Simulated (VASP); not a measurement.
Here is a VASP 6.6.1 calculation.

The input run.py:

```python
from ase import Atoms
from ase.calculators.vasp import Vasp
from ase.dft.bandgap import bandgap

atoms = Atoms(
    ['Pd', 'Al', 'Al'],
    cell=[[0.0, 2.9495355677, 2.9495355677], [2.9495355677, 0.0, 2.9495355677], [2.9495355677, 2.9495355677, 0.0]],
    scaled_positions=[[0.0, 0.0, 0.0], [0.75, 0.75, 0.75], [0.25, 0.25, 0.25]],
    pbc=True,
)
calc = Vasp(
    directory='calc',
    xc='pbesol',
    pp='PBE',
    setups={'base': 'minimal', 'Pd': '_GW', 'Al': '_GW'},
    prec='Accurate',
    encut=550,
    ediff=1e-06,
    ismear=0,
    sigma=0.1,
    lreal=False,
    lasph=True,
    nelm=100,
    algo='Normal',
    isif=2,
    lwave=False,
    lcharg=False,
    kpts=[8, 8, 8],
    gamma=True,
)
atoms.calc = calc

print('energy (eV):', atoms.get_potential_energy())
print('free energy (eV):', atoms.get_potential_energy(force_consistent=True))
print('forces (eV/A):')
print(atoms.get_forces())
print('stress (eV/A^3, Voigt):', atoms.get_stress())
print('Fermi level (eV):', calc.get_fermi_level())
gap, top, bottom = bandgap(calc)
print('band gap (eV):', gap, 'from (spin, k, band)', top, 'to', bottom)
```

Potentials or basis: VASP PAW PBE potentials, release 64 (Pd_GW, Al_GW).

Run with:

```console
$ python run.py
```

(1) Predict the band gap on the k mesh.

(2) Estimate the pressure.

## Answers

(1) none (metal or under the smearing width).

(2) -0.8 GPa.

Caveat: the PAW data sets were made with another functional, which shifts forces and pressure a little.

Timing: the PBEsol single point behind this (3 atoms in its input) needed 13 s on one MPI rank of Intel Xeon Platinum 8488C (Sapphire Rapids). The host was shared with other jobs.
